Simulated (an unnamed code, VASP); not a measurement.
# BaTiO3 in two plane-wave programs

Wanted: the spread between two codes on one cell, functional and k mesh. Of the first pair: The structure shown is the end of the unnamed-code relaxation below.

Calculated with the unnamed code; plane waves, with VASP 6.6.1 beside it; PBEsol.

## (1) The structure

Symmetry: P4mm, No. 99, tetragonal system. The conventional cell has a = 3.983 Å, b = 3.983 Å, c = 3.923 Å, α = 90.00°, β = 90.00°, γ = 90.00°. Ba has 12 O at 2.78 to 2.82 Å nearest. Nearest to Ti lie 6 O at 1.89 to 2.03 Å. O has 2 Ti at 1.89 to 2.03 Å and 4 Ba at 2.82 Å nearest. Nearest to O lie 2 Ti at 1.99 Å and 4 Ba at 2.78 to 2.82 Å. Farther neighbours and most contacts between anions are not listed.

## (2) the unnamed code: relaxation, PBEsol

The unnamed code runs on its PAW soft_1 files.

This run makes the geometry at which the two programs are then compared.

input.yaml

```yaml
crystal:
  lattice:
    - [3.9853324875, 0.0, 0.0]
    - [0.0, 3.9853324875, 0.0]
    - [0.0, 0.0, 3.92283811]
  atoms:
    - { symbol: Ba, position: [0.0, 0.0, 0.0059372] }
    - { symbol: Ti, position: [0.5, 0.5, 0.5211202] }
    - { symbol: O, position: [0.5, 0.5, 0.9762064] }
    - { symbol: O, position: [0.5, 0.0, 0.4868681] }
    - { symbol: O, position: [0.0, 0.5, 0.4868681] }
kpoints:
  mp_grid: { grid: [7, 7, 7] }
scf:
  occupations: { method: fermi_dirac, width: 0.02 }
hamiltonian:
  xc: pbesol
  pseudopotentials: { kind: paw, paw: { folder: soft_1 }, xc_functional: pbe }
basis:
  ecutwfc: 600
output:
  forces: true
  stress: true
  write_density: true
  write_potential: true
  elf: true
  volumetric_format: npy
relax:
  f_tol: 0.005
  max_steps: 70
  cell: { stress_tol: 0.02, p_target: 0, fix: [c, alpha, beta, gamma] }
```

Started as:

```
$ dft run input.yaml --threads 4 --pin off --max-ram 10240MiB --backend cpu --events-out ev --progress --plain --runs-dir out
```

Numbers of over 12 decimals in the logs are rounded to 6 here.

Output:

```text
Engine: dft, aarch64-unknown-linux-gnu
Pseudopotentials: kind: paw
Pseudopotential: Ba, paw, valence charge 10, recommended cutoff 420 eV (normal), soft_1/Ba.paw
Pseudopotential: Ti, paw, valence charge 12, recommended cutoff 420 eV (normal), soft_1/Ti.paw
Pseudopotential: O, paw, valence charge 6, recommended cutoff 420 eV (normal), soft_1/O.paw
Functional definition: PBEsol
  exchange = pbesol_x
  correlation = pbesol_c
Crystal: 5 atoms, lattice volume = 62.306 Å³
Basis set: ecut = 600 eV, 2087 PW (Γ), exchange–correlation on 64×64×64 points (8 copies of the dense FFT grid, shifted against one another)
Bands: 25, of which v1, the nominal top of the filled ones, is band 20 counted from 1 (19 counted from 0)
Symmetry: 8 space group operations
Space group: P4mm (ITA 99), of the structure as read, at distance tolerance 4.0e-5 Å
k-points: 40 of 343 (time reversal used)
Non-local potential: Ba, projectors of the file, l = 0: 3, l = 1: 2, l = 2: 2, l = 3: 2
Non-local potential: Ti, projectors of the file, l = 0: 3, l = 1: 2, l = 2: 3, l = 3: 1
Non-local potential: O, projectors of the file, l = 0: 2, l = 1: 2, l = 2: 1
PAW form: soft (Blöchl's): semilocal exchange-correlation on the pseudo side does not see the compensation charge
PAW frozen core: Ba, regenerated for the run's functional, and the local potential with it (the file was generated under x = pbe(κ = 0.804, μ = 0.219515), c = pbe(β = 0.066725))
PAW frozen core: Ti, regenerated for the run's functional, and the local potential with it (the file was generated under x = pbe(κ = 0.804, μ = 0.219515), c = pbe(β = 0.066725))
PAW frozen core: O, regenerated for the run's functional, and the local potential with it (the file was generated under x = pbe(κ = 0.804, μ = 0.219515), c = pbe(β = 0.066725))
PAW one-centre angular grid: Ba, 194 points (default); XC on 64 Gauss nodes
PAW one-centre angular grid: Ti, 590 points (default); XC on 64 Gauss nodes
PAW one-centre angular grid: O, 110 points (default); XC on 64 Gauss nodes
Initial density: superposition of atomic densities (chi_scale 0.1, normalization cell, long waves kept (reshape's long-wave potential 0.00 eV rms))
Initial wavefunctions: pseudopotential atomic-orbital guess
Functional: x = pbesol(κ = 0.804, μ = 0.123457), c = pbesol(β = 0.046)
SCF iter   1: F=—  HF=-10028.008197 eV  |F-HF|=—  |Δ(HF+E_count)|=         —  Δρ=5.53e-2  dr2=1.91e0  ethr=3.10e-3  ⟨swp⟩=8.0  Hψ=5141  notcnv=0
preconditioner: auto → Resta (q_TF=auto, 2.534 Å⁻¹)  ε∞=5.2  [insulator: Δε(μ)=2.336 eV  Ē_g=12.951 eV  σ=0.020 eV  W_gap=1.00  n_scr=18 (ndim 8)  ℏωp=26.6 eV  f_vac=0.000  D(μ)=0.00/eV (n_scr^D=0)  ε∞_Penn≈5.2]
SCF iter   2: F=—  HF=-10027.697039 eV  |F-HF|=—  |Δ(HF+E_count)|=   3.11e-1  Δρ=2.60e-2  dr2=5.91e-1  ethr=3.10e-3  ⟨swp⟩=2.1  Hψ=1815  notcnv=0  defer=40
SCF iter   3: F=—  HF=-10027.613026 eV  |F-HF|=—  |Δ(HF+E_count)|=   8.40e-2  Δρ=7.58e-3  dr2=5.06e-2  ethr=1.48e-3  ⟨swp⟩=2.4  Hψ=1680  notcnv=0  defer=40
SCF iter   4: F=—  HF=-10027.603666 eV  |F-HF|=—  |Δ(HF+E_count)|=   9.36e-3  Δρ=1.74e-3  dr2=1.36e-3  ethr=1.26e-4  ⟨swp⟩=2.3  Hψ=1772  notcnv=0  defer=40
SCF iter   5: F=—  HF=-10027.604126 eV  |F-HF|=—  |Δ(HF+E_count)|=   4.60e-4  Δρ=3.29e-4  dr2=5.34e-5  ethr=3.39e-6  ⟨swp⟩=2.8  Hψ=1901  notcnv=0  defer=40
SCF iter   6: F=—  HF=-10027.604156 eV  |F-HF|=—  |Δ(HF+E_count)|=   3.00e-5  Δρ=8.11e-5  dr2=3.78e-6  ethr=1.33e-7  ⟨swp⟩=2.0  Hψ=1554  notcnv=0  defer=40
SCF iter   7: F=—  HF=-10027.604157 eV  |F-HF|=—  |Δ(HF+E_count)|=   3.33e-7  Δρ=2.14e-5  dr2=2.36e-7  ethr=9.45e-9  ⟨swp⟩=2.4  Hψ=1544  notcnv=0  defer=40
SCF iter   8: F=-10027.604157 eV  HF=-10027.604157 eV  |F-HF|=1.19e-8  |Δ(HF+E_count)|=   4.39e-9  Δρ=5.97e-6  dr2=2.57e-8  ethr=2.50e-10  ⟨swp⟩=8.0  Hψ=5975  notcnv=0
SCF 1 converged in 8 iterations: F = -10027.604157 eV  dr2 = 2.57e-8
  greatest PAW one-centre occupation: 0.998 electrons in one spin orbital (limit 2), on the Ti atom at site 1 (counted from 0), in its partial waves of l = 0
relax step   1: F+E_penalty+E_count = -10027.60415657 eV  Δ(F+E_penalty+E_count) = +0.000e0 eV  max|allowed force component| = 7.217e-1 eV/Å  Δτ_max = 0.0000 Å  P = +3.129 GPa  Ω = 62.306 Å³  fix = [c, alpha, beta, gamma]  reactions: c +8.901 GPa  (8 SCF iters, dr2 threshold 1.00e-7 eV, accepted)
[...]
relax step   5: F+E_penalty+E_count = -10027.63198386 eV  Δ(F+E_penalty+E_count) = -1.720e-4 eV  max|allowed force component| = 1.229e-2 eV/Å  Δτ_max = 0.0060 Å  P = +1.361 GPa  Ω = 62.251 Å³  energy of the carried Pulay correction = +4.477e-6 eV  fix = [c, alpha, beta, gamma]  reactions: c +4.165 GPa  (6 SCF iters, dr2 threshold 2.38e-7 eV, accepted)
[...]
relax step   6: F+E_penalty+E_count = -10027.63199831 eV  Δ(F+E_penalty+E_count) = -1.444e-5 eV  max|allowed force component| = 3.096e-4 eV/Å  Δτ_max = 0.0016 Å  P = +1.370 GPa  Ω = 62.237 Å³  energy of the carried Pulay correction = +5.639e-6 eV  fix = [c, alpha, beta, gamma]  reactions: c +4.112 GPa  (6 SCF iters, dr2 threshold 9.44e-9 eV, accepted)
[...]
relax step   7: F+E_penalty+E_count = -10027.63199325 eV  Δ(F+E_penalty+E_count) = +5.052e-6 eV  max|allowed force component| = 3.105e-4 eV/Å  Δτ_max = 0.0000 Å  P = +1.369 GPa  Ω = 62.237 Å³  fix = [c, alpha, beta, gamma]  reactions: c +4.111 GPa  stress off target by 2.09e-3 GPa on what of the cell is left free  SCF on the basis re-selected at this cell (its energy is not comparable with the rows above)  (8 SCF iters)
basis re-selected at this cell: Δ(F+E_penalty+E_count) = +5.052e-6 eV, ΔP = -0.001 GPa vs the last step (what re-selecting the basis moved, of the pressure what is left beyond the Pulay correction that the steps carried, after the strain that the cell walked since its last selection, with what the two solves' SCF thresholds leave and, on support functions, any second-order correction that the steps lacked; it is no m [...]
SCF converged after 8 iterations
Free energy (F): -10027.631993 eV
Harris-Foulkes:  -10027.631993 eV  (|F-HF|=3.64e-12)
Internal energy: -10027.631993 eV  (E = F + TS)
E sigma→0 (E₀):  -10027.631993 eV
Fermi energy:    11.456400 eV
--- Per-component energies (eV) ---
  E_band       = -127.692186
  E_kinetic    = 946.442699
  E_local      = -2135.915844  (includes V_loc(G=0)·N_el)
  E_nonlocal   = 311.317237
  E_hartree    = 821.427673
  E_xc         = -527.902482
  E_vxc        = -550.718025  (∫ρ·V_xc dr)
  E_paw        = -6595.483045  (= ΣΔE_a)
  E_vpaw       = -341.674146  (= ΣTr[D̂ρ^β])
  E_aug_tail   = 0.000551  (compensation charges beyond the density's cutoff)
  E_ewald      = -2847.915467
  E_core_change = 0.396686  (= ΣΔE_core)
  E_smearing   = -0.000000  (= −TS)
  E_closure    = 0.000000  (closes the sum)
  Σ components = -10027.631993   (vs F -10027.631993, Δ=0.00e0)
--- Forces (eV/Å), atoms counted from 1 ---
  atom   1  Ba    -0.00000000     0.00000000     0.00008345
  atom   2  Ti     0.00000000     0.00000000     0.00012406
  atom   3  O      0.00000000     0.00000000     0.00031065
  atom   4  O     -0.00000000     0.00000000    -0.00025871
  atom   5  O      0.00000000     0.00000000    -0.00025871
  max |Σ_I F_I| component: 7.45e-7 eV/Å
--- Stress (GPa, compression-positive) ---
       -0.002087       0.000000      -0.000000
        0.000000      -0.002087       0.000000
       -0.000000       0.000000       4.111253
  P = ⅓ Tr σ = 1.3690 GPa (13.690 kbar)
--- Band table (eV; the first three rows and the last of 40) ---
  k-point 0: bands = [... 16 lower, 9.4115, 10.4308, 10.4308, 10.4560, 12.3860, 12.5006, 12.5006, 14.7493, ... 1 higher]
  k-point 1: bands = [... 16 lower, 9.2235, 9.9664, 10.2982, 10.2982, 12.4146, 12.9242, 12.9242, 14.7503, ... 1 higher]
  k-point 2: bands = [... 16 lower, 8.8517, 9.1809, 10.0608, 10.0608, 12.4806, 13.7252, 13.7252, 14.7525, ... 1 higher]
  k-point 39: bands = [... 16 lower, 8.2794, 10.3865, 10.4126, 10.4791, 14.8353, 14.9162, 14.9189, 17.5643, ... 1 higher]
--- Relaxed structure (6 steps of the walk, 6 accepted, 1 SCFs on fresh bases) ---
  F+E_penalty+E_count = -10027.63199325 eV   max|allowed force component| = 3.105e-4 eV/Å   (the final SCF, on the basis selected at the relaxed cell)
  cell:  # Å, volume = 62.2370 Å³
    - [3.983127, 0.0, 0]
    - [0.0, 3.983127, 0.0]
    - [0, 0.0, 3.92283811]
  atoms:
    - { symbol: Ba, position: [0, 0.0, -0.0010125] }
    - { symbol: Ti, position: [0.5, 0.5, 0.506385] }
    - { symbol: O, position: [0.5, 0.5, 0.988425] }
    - { symbol: O, position: [0.5, 0.0, 0.491601] }
    - { symbol: O, position: [0, 0.5, 0.491601] }
```

Together with a second run for the bands (not shown), it took 25 s on 4 threads of Arm Neoverse V1, shared host.

Reading the cycles: dr2 is the Hartree energy of the density residual (eV), the measure of convergence; HF is the Harris–Foulkes estimate of the energy, which meets the free energy F at convergence.

## (3) VASP: single point, PBEsol, pair 1

The same cell, functional, mesh and smearing now go to VASP, with its own data sets.

Lines of VASP's logs that name or quote its potential files are left out.

INCAR

```
SYSTEM = BaTiO3
PREC = Accurate
ENCUT = 600
EDIFF = 1E-06
NELM = 120
ISMEAR = -1
SIGMA = 0.02
LREAL = .FALSE.
ALGO = Normal
GGA = PS
NBANDS = 26
LASPH = .TRUE.
LORBIT = 11
LWAVE = .FALSE.
LCHARG = .FALSE.
ISIF = 2
GGA_COMPAT = .FALSE.
EFERMI = MIDGAP
KPAR = 2
```

POSCAR

```
BaTiO3
1.0
    3.9831273112      0.0000000000      0.0000000000
    0.0000000000      3.9831273112      0.0000000000
    0.0000000000      0.0000000000      3.9228381100
Ba Ti O
1 1 3
Direct
    0.0000000000      0.0000000000      0.9989874982
    0.5000000000      0.5000000000      0.5063849208
    0.5000000000      0.5000000000      0.9884252272
    0.5000000000      0.0000000000      0.4916011769
    0.0000000000      0.5000000000      0.4916011769
```

KPOINTS

```
Automatic mesh
0
Gamma
7 7 7
0 0 0
```

The projector-augmented-wave data sets are Ba_sv, Ti_sv and O (PBE family, release 64).

Started as:

```
$ mpirun -np 2 vasp_std
```

Output:

```text
[banner, memory and clock lines left out]
running    2 mpi-ranks, on    1 nodes
 distrk:  each k-point on    1 cores,    2 groups
 distr:  one band on    1 cores,    1 groups

 POSCAR found type information on POSCAR BaTiO
 POSCAR found :  3 types and       5 ions
|                                                                             |
|               ----> ADVICE to this user running VASP <----                  |
|                                                                             |
|     You enforced a specific xc type in the INCAR file but a different       |
|     [... a line on the potential file left out ...]
|     I HOPE YOU KNOW WHAT YOU ARE DOING!                                     |
|                                                                             |

 LDA part: xc-table for (Slater+PW92), standard interpolation
 POSCAR, INCAR and KPOINTS ok, starting setup
 FFT: planning ... GRIDC
 FFT: planning ... GRID_SOFT
 FFT: planning ... GRID
 WAVECAR not read
 entering main loop
       N       E                     dE             d eps       ncg     rms          rms(c)
DAV:   1     0.473021747494E+03    0.47302E+03   -0.23057E+04  2080   0.187E+03
DAV:   2     0.233521633157E+01   -0.47069E+03   -0.45467E+03  2362   0.486E+02
DAV:   3    -0.496788470739E+02   -0.52014E+02   -0.50690E+02  2958   0.151E+02
DAV:   4    -0.520766244688E+02   -0.23978E+01   -0.23939E+01  3068   0.292E+01
DAV:   5    -0.521478562415E+02   -0.71232E-01   -0.71214E-01  2854   0.400E+00    0.234E+01
DAV:   6    -0.421562498813E+02    0.99916E+01   -0.59623E+01  3010   0.717E+01    0.994E+00
DAV:   7    -0.421029107254E+02    0.53339E-01   -0.91614E+00  2644   0.219E+01    0.674E+00
DAV:   8    -0.419827033308E+02    0.12021E+00   -0.13354E+00  2598   0.108E+01    0.233E+00
DAV:   9    -0.419811730224E+02    0.15303E-02   -0.24283E-01  2708   0.355E+00    0.998E-01
DAV:  10    -0.419792629777E+02    0.19100E-02   -0.11199E-01  2650   0.230E+00    0.858E-01
DAV:  11    -0.419710627756E+02    0.82002E-02   -0.54687E-02  3104   0.183E+00    0.204E-01
DAV:  12    -0.419705003486E+02    0.56243E-03   -0.28199E-03  2462   0.508E-01    0.713E-02
DAV:  13    -0.419705407438E+02   -0.40395E-04   -0.16368E-03  3020   0.295E-01    0.909E-02
DAV:  14    -0.419704306401E+02    0.11010E-03   -0.52304E-04  2840   0.153E-01    0.358E-02
DAV:  15    -0.419704282144E+02    0.24258E-05   -0.39173E-05  2452   0.623E-02    0.115E-02
DAV:  16    -0.419704272882E+02    0.92616E-06   -0.16980E-05  2946   0.293E-02    0.534E-03
DAV:  17    -0.419704268542E+02    0.43397E-06   -0.19870E-06  1624   0.145E-02
   1 F= -.41970427E+02 E0= -.41970427E+02  d E =-.995557E-22
```

OUTCAR, selected parts (step 3):

```text
ion  position               nearest neighbor table
   1  0.000  0.000  0.999-   4 2.78   5 2.78   5 2.78   4 2.78   4 2.82   5 2.82   5 2.82   4 2.82
                             3 2.82   3 2.82   3 2.82   3 2.82   2 3.42   2 3.42   2 3.42   2 3.42
   2  0.500  0.500  0.506-   3 1.89   4 1.99   5 1.99   4 1.99   5 1.99   3 2.03   1 3.42   1 3.42
                             1 3.42   1 3.42   1 3.45   1 3.45   1 3.45   1 3.45
   3  0.500  0.500  0.988-   2 1.89   2 2.03   1 2.82   1 2.82   1 2.82   1 2.82
   4  0.500  0.000  0.492-   2 1.99   2 1.99   1 2.78   1 2.78   1 2.82   1 2.82
   5  0.000  0.500  0.492-   2 1.99   2 1.99   1 2.78   1 2.78   1 2.82   1 2.82

  LATTYP: Found a simple tetragonal cell.
 ALAT       =     3.9831273112
 C/A-ratio  =     0.9848638528

 Subroutine GETGRP returns: Found  8 space group operations
 (whereof  8 operations were pure point group operations)

The static configuration has the point symmetry C_4v.

 Found     40 irreducible k-points:

   k-points           NKPTS =     40   k-points in BZ     NKDIM =     40   number of bands    NBANDS=     26

   dimension x,y,z NGX =    32 NGY =   32 NGZ =   32
   dimension x,y,z NGXF=    64 NGYF=   64 NGZF=   64

   ENCUT  =  600.0 eV  44.10 Ry    6.64 a.u.   7.96  7.96  7.83*2*pi/ulx,y,z

   NELECT =      40.0000    total number of electrons

 k-points in reciprocal lattice and weights: Automatic mesh
   0.00000000  0.00000000  0.00000000       0.003
   0.14285714  0.00000000  0.00000000       0.012
   0.28571429  0.00000000  0.00000000       0.012
   0.42857143  0.00000000  0.00000000       0.012
   0.14285714  0.14285714  0.00000000       0.012
   0.28571429  0.14285714  0.00000000       0.023
   0.42857143  0.14285714  0.00000000       0.023
   0.28571429  0.28571429  0.00000000       0.012
   0.42857143  0.28571429  0.00000000       0.023
[...]
0.42857143  0.28571429  0.42857143       0.047
   0.42857143  0.42857143  0.42857143       0.023

 average (electrostatic) potential at core
       1 -32.4009       2 -76.3939       3 -69.5591       4 -69.4190       5 -69.4190

 E-fermi :   4.7675

 k-point     1 :       0.0000    0.0000    0.0000
  band No.  band energies     occupation
    ...
     16       2.7058      2.00000
     17       2.8038      2.00000
     18       3.7536      2.00000
     19       3.7536      2.00000
     20       3.7798      2.00000
     21       5.6821      0.00000
     22       5.8004      0.00000
     23       5.8004      0.00000
     24       8.0447      0.00000
     25       8.2018      0.00000
    ...

 k-point     2 :       0.1429    0.0000    0.0000
  band No.  band energies     occupation
    ...
     16       2.5068      2.00000
     17       2.6125      2.00000
     18       3.2575      2.00000
     19       3.5940      2.00000
     20       3.6562      2.00000
     21       5.8275      0.00000
     22       6.1117      0.00000
     23       6.1688      0.00000
     24       8.1562      0.00000
     25       8.6521      0.00000
    ...

 k-point     3 :       0.2857    0.0000    0.0000
  band No.  band energies     occupation
    ...
     16       2.2339      2.00000
     17       2.2667      2.00000
     18       2.4850      2.00000
     19       3.3341      2.00000
     20       3.3786      2.00000
     21       5.8958      0.00000
     22       6.8976      0.00000
     23       6.9201      0.00000
     24       8.1674      0.00000
     25       9.5386      0.00000
    ...

  Total        0.7199246      0.7199246      2.3662240      0.0000000      0.0000000      0.0000000
  in kB       18.5331338     18.5331338     60.9140781      0.0000000      0.0000000      0.0000000
  external PRESSURE =      32.6601152 kB  Pullay stress =       0.0000000 kB

  energy-cutoff  :      600.00
  volume of cell :       62.24
      direct lattice vectors                 reciprocal lattice vectors
     3.983127311  0.000000000  0.000000000     0.251059010  0.000000000  0.000000000
     0.000000000  3.983127311  0.000000000     0.000000000  0.251059010  0.000000000
     0.000000000  0.000000000  3.922838110     0.000000000  0.000000000  0.254917479

 POSITION                                       TOTAL-FORCE (eV/Angst)
 -----------------------------------------------------------------------------------
      0.00000      0.00000      3.91887         0.000000      0.000000     -0.014616
      1.99156      1.99156      1.98647        -0.000000     -0.000000     -0.020757
      1.99156      1.99156      3.87743         0.000000      0.000000      0.021400
      1.99156      0.00000      1.92847         0.000000      0.000000      0.006987
      0.00000      1.99156      1.92847         0.000000      0.000000      0.006987
 -----------------------------------------------------------------------------------
    total drift:                                0.000000     -0.000000      0.000512

  FREE ENERGIE OF THE ION-ELECTRON SYSTEM (eV)
  ---------------------------------------------------
  free  energy   TOTEN  =       -41.9704268542 eV

  energy  without entropy=      -41.9704268542  energy(sigma->0) =      -41.97042685

 total charge
# of ion       s       p       d       tot
------------------------------------------
    1        2.005   5.639   0.359   8.003
    2        2.222   6.296   1.752  10.270
    3        1.559   3.470   0.000   5.029
    4        1.556   3.460   0.000   5.016
    5        1.556   3.460   0.000   5.016
--------------------------------------------------
tot          8.899  22.325   2.111  33.335

[... 3 further parts left out ...]
```

The run ends at a pressure of 3.27 GPa, with forces up to 0.021 eV/Å.

## (4) Differences

Known differences besides the potentials themselves: the unnamed code makes its cores anew for this functional, VASP keeps those of its PBE data sets; the unnamed code's pressure holds a Pulay correction, VASP's none. Total energies have different zeros and are not compared.

The two programs side by side:

```tsv
quantity	unnamed code	VASP	difference
pressure (GPa)	1.37	3.27	-1.90
gap on the k mesh (eV)	1.907	1.829	+0.078
```

The largest component of a force difference here is 21 meV/Å. A gap on the mesh is an upper bound, since the band edges may lie between its points.

[end of part 1 of 2]

[Lines on the potential files, build, host, timing and source positions are cut from VASP's logs without a mark.]

[Logs are printed without paths, hosts, clocks, repeated set-up lines and the standing remarks that a program may print on its own settings, such as how far it seeks lower states.]

[Hosts, paths, dates, database ids (printed as entryN), source tags and the programs' standing remarks are cut or masked in the printed files.]

[VASP runs that did not converge can be left out without a line of their own.]
